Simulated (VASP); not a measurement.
# BaAu2 (P6/mmm) in VASP: further runs

The runs below take BaAu2 through single point, with r2SCAN.

Everything below comes from runs of VASP 6.6.1. Logs are shortened: lines on timing, memory, paths and dates and some standing lists are left out, and cuts for length are marked.

## 1. The cell of the first run

The structure is hexagonal, space group P6/mmm (No. 191). The conventional cell has a = 4.842 Å, b = 4.842 Å, c = 4.185 Å, α = 90.00°, β = 90.00°, γ = 120.00°. Ba (site symmetry 6/mmm) has 12 Au at 3.49 Å and 2 Ba at 4.19 Å within 4.6 Å. Au (site symmetry -6m2) has 3 Au at 2.80 Å and 6 Ba at 3.49 Å within 3.7 Å.

## 2. Single point, r2SCAN

POSCAR

```
BaAu2
1.0
    4.8421551183      0.0000000000      0.0000000000
   -2.4210775591      4.1934293415      0.0000000000
    0.0000000000      0.0000000000      4.1851718200
Ba Au
1 2
Direct
    0.0000000000      0.0000000000      0.0000000000
    0.3333333333      0.6666666667      0.5000000000
    0.6666666667      0.3333333333      0.5000000000
```

INCAR.step1

```
SYSTEM = BaAu2
  PREC = Accurate
  ENCUT = 520
  ISMEAR = -1
  SIGMA = 0.1
  LREAL = .FALSE.
  LASPH = .TRUE.
  NELM = 80
  NBANDS = 23
  GGA = PE
  ALGO = Normal
  EDIFF = 1E-4
  LWAVE = .TRUE.
  LCHARG = .FALSE.
```

INCAR.step2

```
SYSTEM = BaAu2
  PREC = Accurate
  ENCUT = 520
  EDIFF = 1E-6
  ISMEAR = -1
  SIGMA = 0.1
  LREAL = .FALSE.
  LASPH = .TRUE.
  NELM = 80
  ALGO = Normal
  ISIF = 2
  LWAVE = .FALSE.
  LCHARG = .TRUE.
  METAGGA = R2SCAN
  LMIXTAU = .TRUE.
  LELF = .TRUE.
  LVHAR = .TRUE.
  NBANDS = 23
  ISTART = 1
```

KPOINTS

```
Automatic mesh
0
G
  8 8 8
  0 0 0
```

Potentials or basis: VASP PAW PBE potentials, release 64 (Ba_sv, Au).

On the command line:

```console
$ cat potpaw_PBE.64/Ba_sv/POTCAR potpaw_PBE.64/Au/POTCAR > POTCAR
$ cp INCAR.step1 INCAR
$ mpirun -np 1 vasp_std > vasp.out
$ cp INCAR.step2 INCAR
$ mpirun -np 1 vasp_std > vasp.out
```

OUTCAR:

```text
SYSTEM = BaAu2
   PREC = Accurate
   ENCUT = 520
   EDIFF = 1E-6
   ISMEAR = -1
   LREAL = .FALSE.
   LASPH = .TRUE.
   NELM = 80
   ISIF = 2
   METAGGA = R2SCAN
   ISTART = 1

 ion  position               nearest neighbor table
   1  0.000  0.000  0.000-   2 3.49   3 3.49   2 3.49   3 3.49   2 3.49   2 3.49   3 3.49   3 3.49
                             3 3.49   3 3.49   2 3.49   2 3.49
   2  0.333  0.667  0.500-   3 2.80   3 2.80   3 2.80   1 3.49   1 3.49   1 3.49   1 3.49   1 3.49
                             1 3.49
   3  0.667  0.333  0.500-   2 2.80   2 2.80   2 2.80   1 3.49   1 3.49   1 3.49   1 3.49   1 3.49
                             1 3.49

  LATTYP: Found a hexagonal cell.
 ALAT       =     4.8421551183
 C/A-ratio  =     0.8643200636

  Lattice vectors:

 A1 = (   4.8421551183,   0.0000000000,   0.0000000000)
 A2 = (  -2.4210775591,   4.1934293415,   0.0000000000)
 A3 = (   0.0000000000,   0.0000000000,   4.1851718200)

Analysis of symmetry for initial positions (statically):
=====================================================================
 Subroutine PRICEL returns:
 Original cell was already a primitive cell.

 Routine SETGRP: Setting up the symmetry group for a
 hexagonal supercell.

 Subroutine GETGRP returns: Found 24 space group operations
 (whereof 24 operations were pure point group operations)
 out of a pool of 24 trial point group operations.

The static configuration has the point symmetry D_6h.

Analysis of symmetry for dynamics (positions and initial velocities):
=====================================================================
 Subroutine PRICEL returns:
 Original cell was already a primitive cell.

 Routine SETGRP: Setting up the symmetry group for a
 hexagonal supercell.

 Subroutine GETGRP returns: Found 24 space group operations
 (whereof 24 operations were pure point group operations)
 out of a pool of 24 trial point group operations.

The dynamic configuration has the point symmetry D_6h.

 Subroutine INISYM returns: Found 24 space group operations
 (whereof 24 operations are pure point group operations),
 and found     1 'primitive' translations

----------------------------------------------------------------------------------------

                                     Primitive cell
[... 82 lines left out ...]
   NGXF,Y,Z  is equivalent  to a cutoff of  24.72, 24.72, 25.42 a.u.
 SYSTEM =  BaAu2
   PREC   = accura    normal or accurate (medium, high low for compatibility)
   ISTART =      1    job   : 0-new  1-cont  2-samecut
   ICHARG =      0    charge: 1-file 2-atom 10-const
   ISPIN  =      1    spin polarized calculation?
   LNONCOLLINEAR =      F non collinear calculations
   LSORBIT =      F    spin-orbit coupling
   LASPH  =      T    aspherical Exc in radial PAW
   ENCUT  =  520.0 eV  38.22 Ry    6.18 a.u.   9.00  9.00  7.78*2*pi/ulx,y,z
   NELM   =     80;   NELMIN=  2; NELMDL=  0     # of ELM steps
   EDIFF  = 0.1E-05   stopping-criterion for ELM
   LREAL  =      F    real-space projection
   EDIFFG = 0.1E-04   stopping-criterion for IOM
   NSW    =      0    number of steps for IOM
   IBRION =     -1    ionic relax: 0-MD 1-quasi-New 2-CG
   NFREE  =      0    steps in history (QN), initial steepest desc. (CG)
   ISIF   =      2    stress and relaxation
   ISYM   =      2    0-nonsym 1-usesym 2-fastsym
   POTIM  = 0.5000    time-step for ionic-motion
   TEBEG  =    0.0;   TEEND  =   0.0 temperature during run
   PSTRESS=    0.0 pullay stress
   NELECT =      32.0000    total number of electrons
   NUPDOWN=      -1.0000    fix difference up-down
   EMIN   =  10.00;   EMAX   =-10.00  energy-range for DOS
   EFERMI =   0.00;   METHOD = LEGACY
   ISMEAR =    -1;   SIGMA  =   0.10  broadening in eV -4-tet -1-fermi 0-gaus
   EFERMI_NEDOS =   21; number of points for ismear=-14 and -15
   IALGO  =     38    algorithm
   IMIX   =      4    mixing-type and parameters
     AMIX     =   0.40;   BMIX     =  1.00
     AMIX_MAG =   1.60;   BMIX_MAG =  1.00
  volume/ion in A,a.u.               =      28.33       191.16
  Fermi-wavevector in a.u.,A,eV,Ry     =   1.182182  2.234000 19.014884  1.397555
  Thomas-Fermi vector in A             =   2.318441
   LORBIT       =      0    0 simple, 1 ext, 2 COOP (PROOUT), +10 PAW based schemes
   METAGGA = R2SCAN    functional components
   LHFCALC =     F    Hartree Fock is set to
   AEXX    =    0.0000 exact exchange contribution
   IVDW    =     0    specifies the selected vdW correction
   LEPSILON=     F    determine dielectric tensor
   LRPA    =     F    only Hartree local field effects (RPA)
 non-spin polarized calculation
  energy-cutoff  :      520.00
  volume of cell :       84.98
 maximum number of plane-waves:      2307
 NGX is ok and might be reduce to    36
   NGX = 17   NGY = 17   NGZ = 15

 number of electron      31.9999995 magnetization

 Free energy of the ion-electron system (eV)
  ---------------------------------------------------
  ext. energy  EPLUGINS =         0.00000000
  ---------------------------------------------------
  free energy    TOTEN  =      -130.04770640 eV

  energy without entropy =     -130.01920500  energy(sigma->0) =     -130.03345570

 E-fermi :   5.0550     XC(G=0): -10.5528

 val. band max:        5.0490988004   @ k =   0.2500   0.1250   0.5000
 cond. band min:       5.1139514266   @ k =   0.2500   0.2500   0.1250
 fundamental gap:      0.0648526263
 Fermi energy:         5.0549575459

 k-point     1 :       0.0000    0.0000    0.0000
  band No.  band energies     occupation
      1     -24.1487      2.00000
      2      -8.9250      2.00000
      3      -8.9250      2.00000
      4      -8.7833      2.00000
      5      -2.0711      2.00000
      6      -0.2042      2.00000
[... 613 lines left out ...]
     22      10.9919      0.00000
     23      12.0383      0.00000

 [... further k-points ...]
[... 5 lines left out ...]
  --------------------------------------------------------------------------------------
  -------------------------------------------------------------------------------------
  Total        0.2281438      0.2281438      0.3024971      0.0000000     -0.0000000      0.0000000
  in kB        4.3012830      4.3012830      5.7030935      0.0000000     -0.0000000      0.0000000
  external PRESSURE =       4.7685532 kB  Pullay stress =       0.0000000 kB

 VOLUME and BASIS-vectors are now :
 -----------------------------------------------------------------------------
  energy-cutoff  :      520.00
  volume of cell :       84.98
      direct lattice vectors                 reciprocal lattice vectors
     4.842155118  0.000000000  0.000000000     0.206519613  0.119234154  0.000000000
    -2.421077559  4.193429341  0.000000000     0.000000000  0.238468308  0.000000000
     0.000000000  0.000000000  4.185171820     0.000000000  0.000000000  0.238938816

 POSITION                                       TOTAL-FORCE (eV/Angst)
 -----------------------------------------------------------------------------------
      0.00000      0.00000      0.00000         0.000000      0.000000      0.000000
     -0.00000      2.79562      2.09259        -0.000000      0.000000     -0.000000
      2.42108      1.39781      2.09259         0.000000     -0.000000      0.000000
 -----------------------------------------------------------------------------------
    total drift:                                0.000000     -0.000000     -0.000000

  FREE ENERGIE OF THE ION-ELECTRON SYSTEM (eV)
  ---------------------------------------------------
  free  energy   TOTEN  =      -130.0477063957 eV

  energy  without entropy=     -130.0192050046  energy(sigma->0) =     -130.03345570
```

OSZICAR.step1:

```text
N       E                     dE             d eps       ncg     rms          rms(c)
DAV:   1     0.188406603071E+03    0.18841E+03   -0.15185E+04  2300   0.128E+03
DAV:   2    -0.353574472106E+01   -0.19194E+03   -0.17702E+03  2726   0.258E+02
DAV:   3    -0.112570096529E+02   -0.77213E+01   -0.76242E+01  3015   0.480E+01
DAV:   4    -0.114129067658E+02   -0.15590E+00   -0.15584E+00  2856   0.637E+00
DAV:   5    -0.114163083554E+02   -0.34016E-02   -0.34011E-02  3058   0.766E-01    0.787E+00
DAV:   6    -0.106065910561E+02    0.80972E+00   -0.33970E+00  2678   0.126E+01    0.471E+00
DAV:   7    -0.105887151383E+02    0.17876E-01   -0.13072E-01  2499   0.225E+00    0.272E+00
DAV:   8    -0.105792585095E+02    0.94566E-02   -0.21071E-02  2664   0.102E+00    0.186E-01
DAV:   9    -0.105793016548E+02   -0.43145E-04   -0.22862E-03  2633   0.340E-01    0.940E-02
DAV:  10    -0.105795047450E+02   -0.20309E-03   -0.28857E-04  2724   0.116E-01    0.163E-02
DAV:  11    -0.105795069031E+02   -0.21582E-05   -0.96533E-06  1416   0.141E-02
   1 F= -.10579507E+02 E0= -.10564209E+02  d E =-.305959E-01
```

Wall time 3.2 min (1 thread of Oxide Virtual Turin-like, shared host); peak memory 0.23 GiB.

Results:

* Free energy: -130.0477 eV
* Pressure: 0.5 GPa
* Band gap on the k mesh: zero (bands 16 and 17 overlap by 1.85 eV)

Stress tensor (GPa, compression positive):
```
0.43 0.00 0.00
0.00 0.43 0.00
0.00 0.00 0.57
```

Levels at points of the mesh, in eV from the Fermi level:
| k point | band 12 | band 13 | band 14 | band 15 | band 16 | band 17 | band 18 | band 19 | band 20 | band 21 |
| --- | --- | --- | --- | --- | --- | --- | --- | --- | --- | --- |
| (0.00, 0.00, 0.00) | -4.38 | -4.05 | -3.76 | -3.76 | 1.05 | 1.05 | 1.87 | 2.96 | 3.82 | 5.02 |
| (0.50, 0.00, 0.00) | -4.04 | -3.50 | -3.47 | -3.23 | -2.17 | 1.86 | 1.93 | 2.52 | 4.47 | 4.57 |
| (0.00, 0.00, 0.50) | -3.73 | -3.60 | -3.60 | -3.50 | -1.77 | 3.51 | 3.51 | 3.86 | 3.86 | 4.31 |
| (0.50, 0.00, 0.50) | -3.76 | -3.59 | -3.18 | -2.44 | -1.77 | 0.06 | 0.41 | 1.44 | 5.03 | 5.60 |

Caveat: the PAW data sets were made with another functional, which shifts forces and pressure a little; spin-orbit coupling is left out, which moves the levels of the heavy elements.

## 3. Single point, r2SCAN

This run uses another cell than the first one, of 28.89 Å³/atom.

POSCAR

```
BaAu2
1.0
    4.8742233099     -0.0000000029      0.0000000000
   -2.4371116524      4.2212012115      0.0000000000
    0.0000000000      0.0000000000      4.2128890000
Ba Au
1 2
Direct
    0.0000000000      0.0000000000      0.0000000000
    0.3333333333      0.6666666667      0.5000000000
    0.6666666667      0.3333333333      0.5000000000
```

INCAR.step1

```
SYSTEM = BaAu2
  PREC = Accurate
  ENCUT = 520
  ISMEAR = -1
  SIGMA = 0.1
  LREAL = .False.
  LASPH = .True.
  NELM = 60
  NBANDS = 23
  GGA = PE
  ALGO = Normal
  EDIFF = 1E-4
  LWAVE = .True.
  LCHARG = .False.
```

INCAR.step2

```
SYSTEM = BaAu2
  PREC = Accurate
  ENCUT = 520
  EDIFF = 1E-6
  ISMEAR = -1
  SIGMA = 0.1
  LREAL = .False.
  LASPH = .True.
  NELM = 60
  ALGO = Normal
  ISIF = 2
  LWAVE = .False.
  LCHARG = .False.
  METAGGA = R2SCAN
  LMIXTAU = .True.
  NBANDS = 23
  ISTART = 1
```

KPOINTS

```
Automatic mesh
0
Gamma
  8 8 8
  0 0 0
```

Potentials or basis: VASP PAW PBE potentials, release 64 (Ba_sv, Au).

On the command line:

```console
$ cat potpaw_PBE.64/Ba_sv/POTCAR potpaw_PBE.64/Au/POTCAR > POTCAR
$ cp INCAR.step1 INCAR
$ mpirun -np 1 vasp_std > vasp.out
$ cp INCAR.step2 INCAR
$ mpirun -np 1 vasp_std > vasp.out
```

It took 4.7 min on 1 thread of Oxide Virtual Turin-like, shared host; peak memory 0.24 GiB.

It converged, with:

```
Free energy            : -130.0473 eV
Pressure               : -0.6 GPa
Band gap on the k mesh : zero (bands 16 and 17 overlap by 1.85 eV)
```

Stress tensor (GPa, compression positive):
```
-0.82  0.00  0.00
 0.00 -0.82  0.00
 0.00  0.00 -0.22
```

Levels at points of the mesh, in eV from the Fermi level:
| k point | band 14 | band 15 | band 16 | band 17 | band 18 | band 19 |
| --- | --- | --- | --- | --- | --- | --- |
| (0.00, 0.00, 0.00) | -3.72 | -3.72 | 1.07 | 1.07 | 1.87 | 2.87 |
| (0.50, 0.00, 0.00) | -3.44 | -3.21 | -2.19 | 1.84 | 1.90 | 2.51 |
| (0.00, 0.00, 0.50) | -3.58 | -3.47 | -1.73 | 3.45 | 3.45 | 3.81 |
| (0.50, 0.00, 0.50) | -3.16 | -2.43 | -1.78 | 0.10 | 0.44 | 1.41 |

Caveat: the PAW data sets were made with another functional, which shifts forces and pressure a little; spin-orbit coupling is left out, which moves the levels of the heavy elements.

## 4. Single point, r2SCAN

This run uses another cell than the first one, of 29.46 Å³/atom.

POSCAR

```
BaAu2
1.0
    4.9058749905      0.0000000029      0.0000000000
   -2.4529374978      4.2486123681      0.0000000000
    0.0000000000      0.0000000000      4.2402461900
Ba Au
1 2
Direct
    0.0000000000      0.0000000000      0.0000000000
    0.3333333333      0.6666666667      0.5000000000
    0.6666666667      0.3333333333      0.5000000000
```

INCAR.step1

```
  PREC = Accurate
  ENCUT = 520
  ISMEAR = -1
  SIGMA = 0.1
  LREAL = False
  LASPH = True
  NELM = 60
  NBANDS = 23
  GGA = PE
  ALGO = Normal
  EDIFF = 1E-4
  LWAVE = True
  LCHARG = False
```

INCAR.step2

```
  PREC = Accurate
  ENCUT = 520
  EDIFF = 1E-7
  ISMEAR = -1
  SIGMA = 0.1
  LREAL = False
  LASPH = True
  NELM = 60
  ALGO = Normal
  ISIF = 2
  LWAVE = False
  LCHARG = False
  METAGGA = R2SCAN
  LMIXTAU = True
  NBANDS = 23
  ISTART = 1
```

KPOINTS

```
Automatic mesh
0
Gamma
  8 8 8
```

On the command line:

```console
$ cat potpaw_PBE.64/Ba_sv/POTCAR potpaw_PBE.64/Au/POTCAR > POTCAR
$ cp INCAR.step1 INCAR
$ mpirun -np 1 vasp_std > vasp.out
$ cp INCAR.step2 INCAR
$ mpirun -np 1 vasp_std > vasp.out
```

It took 4.6 min on 1 thread of Oxide Virtual Turin-like, shared host; peak memory 0.24 GiB.

It converged, with:

* Free energy: -130.0359 eV
* Pressure: -1.6 GPa
* Band gap on the k mesh: zero (bands 16 and 17 overlap by 1.85 eV)

Stress tensor (GPa, compression positive):
```
-1.91  0.00  0.00
 0.00 -1.91  0.00
 0.00  0.00 -0.92
```

Levels at points of the mesh, in eV from the Fermi level:
```csv
k point,band 13,band 14,band 15,band 16,band 17,band 18,band 19,band 20
"(0.00, 0.00, 0.00)",-3.95,-3.68,-3.68,1.08,1.08,1.86,2.78,3.74
"(0.50, 0.00, 0.00)",-3.41,-3.41,-3.18,-2.20,1.81,1.88,2.49,4.35
"(0.00, 0.00, 0.50)",-3.55,-3.55,-3.44,-1.68,3.40,3.40,3.76,3.76
"(0.50, 0.00, 0.50)",-3.53,-3.13,-2.42,-1.78,0.13,0.46,1.39,4.89
```

Caveat: the PAW data sets were made with another functional, which shifts forces and pressure a little; spin-orbit coupling is left out, which moves the levels of the heavy elements.

## 5. The runs side by side

```csv
cell,gap on the mesh (eV),pressure (GPa)
"a = 4.842, b = 4.842, c = 4.185 Å, angles 90.0, 90.0, 120.0°, 3 atoms",none,0.5
"a = 4.874, b = 4.874, c = 4.213 Å, angles 90.0, 90.0, 120.0°, 3 atoms",none,-0.6
"a = 4.906, b = 4.906, c = 4.240 Å, angles 90.0, 90.0, 120.0°, 3 atoms",none,-1.6
```

Alike in all rows: task single point; level r2SCAN; potentials or basis VASP PAW PBE potentials, release 64 (Ba_sv, Au); no spin polarisation; k mesh 8 × 8 × 8; cutoff (eV) 520; smearing fermi-dirac 0.1 eV.

Caveats: the PAW data sets were made with another functional, which shifts forces and pressure a little; spin-orbit coupling is left out, which moves the levels of the heavy elements.

Absolute energies hang on the potentials; compare differences alone.

The gap in the log of VASP goes by the Fermi energy; the results here count the filled bands.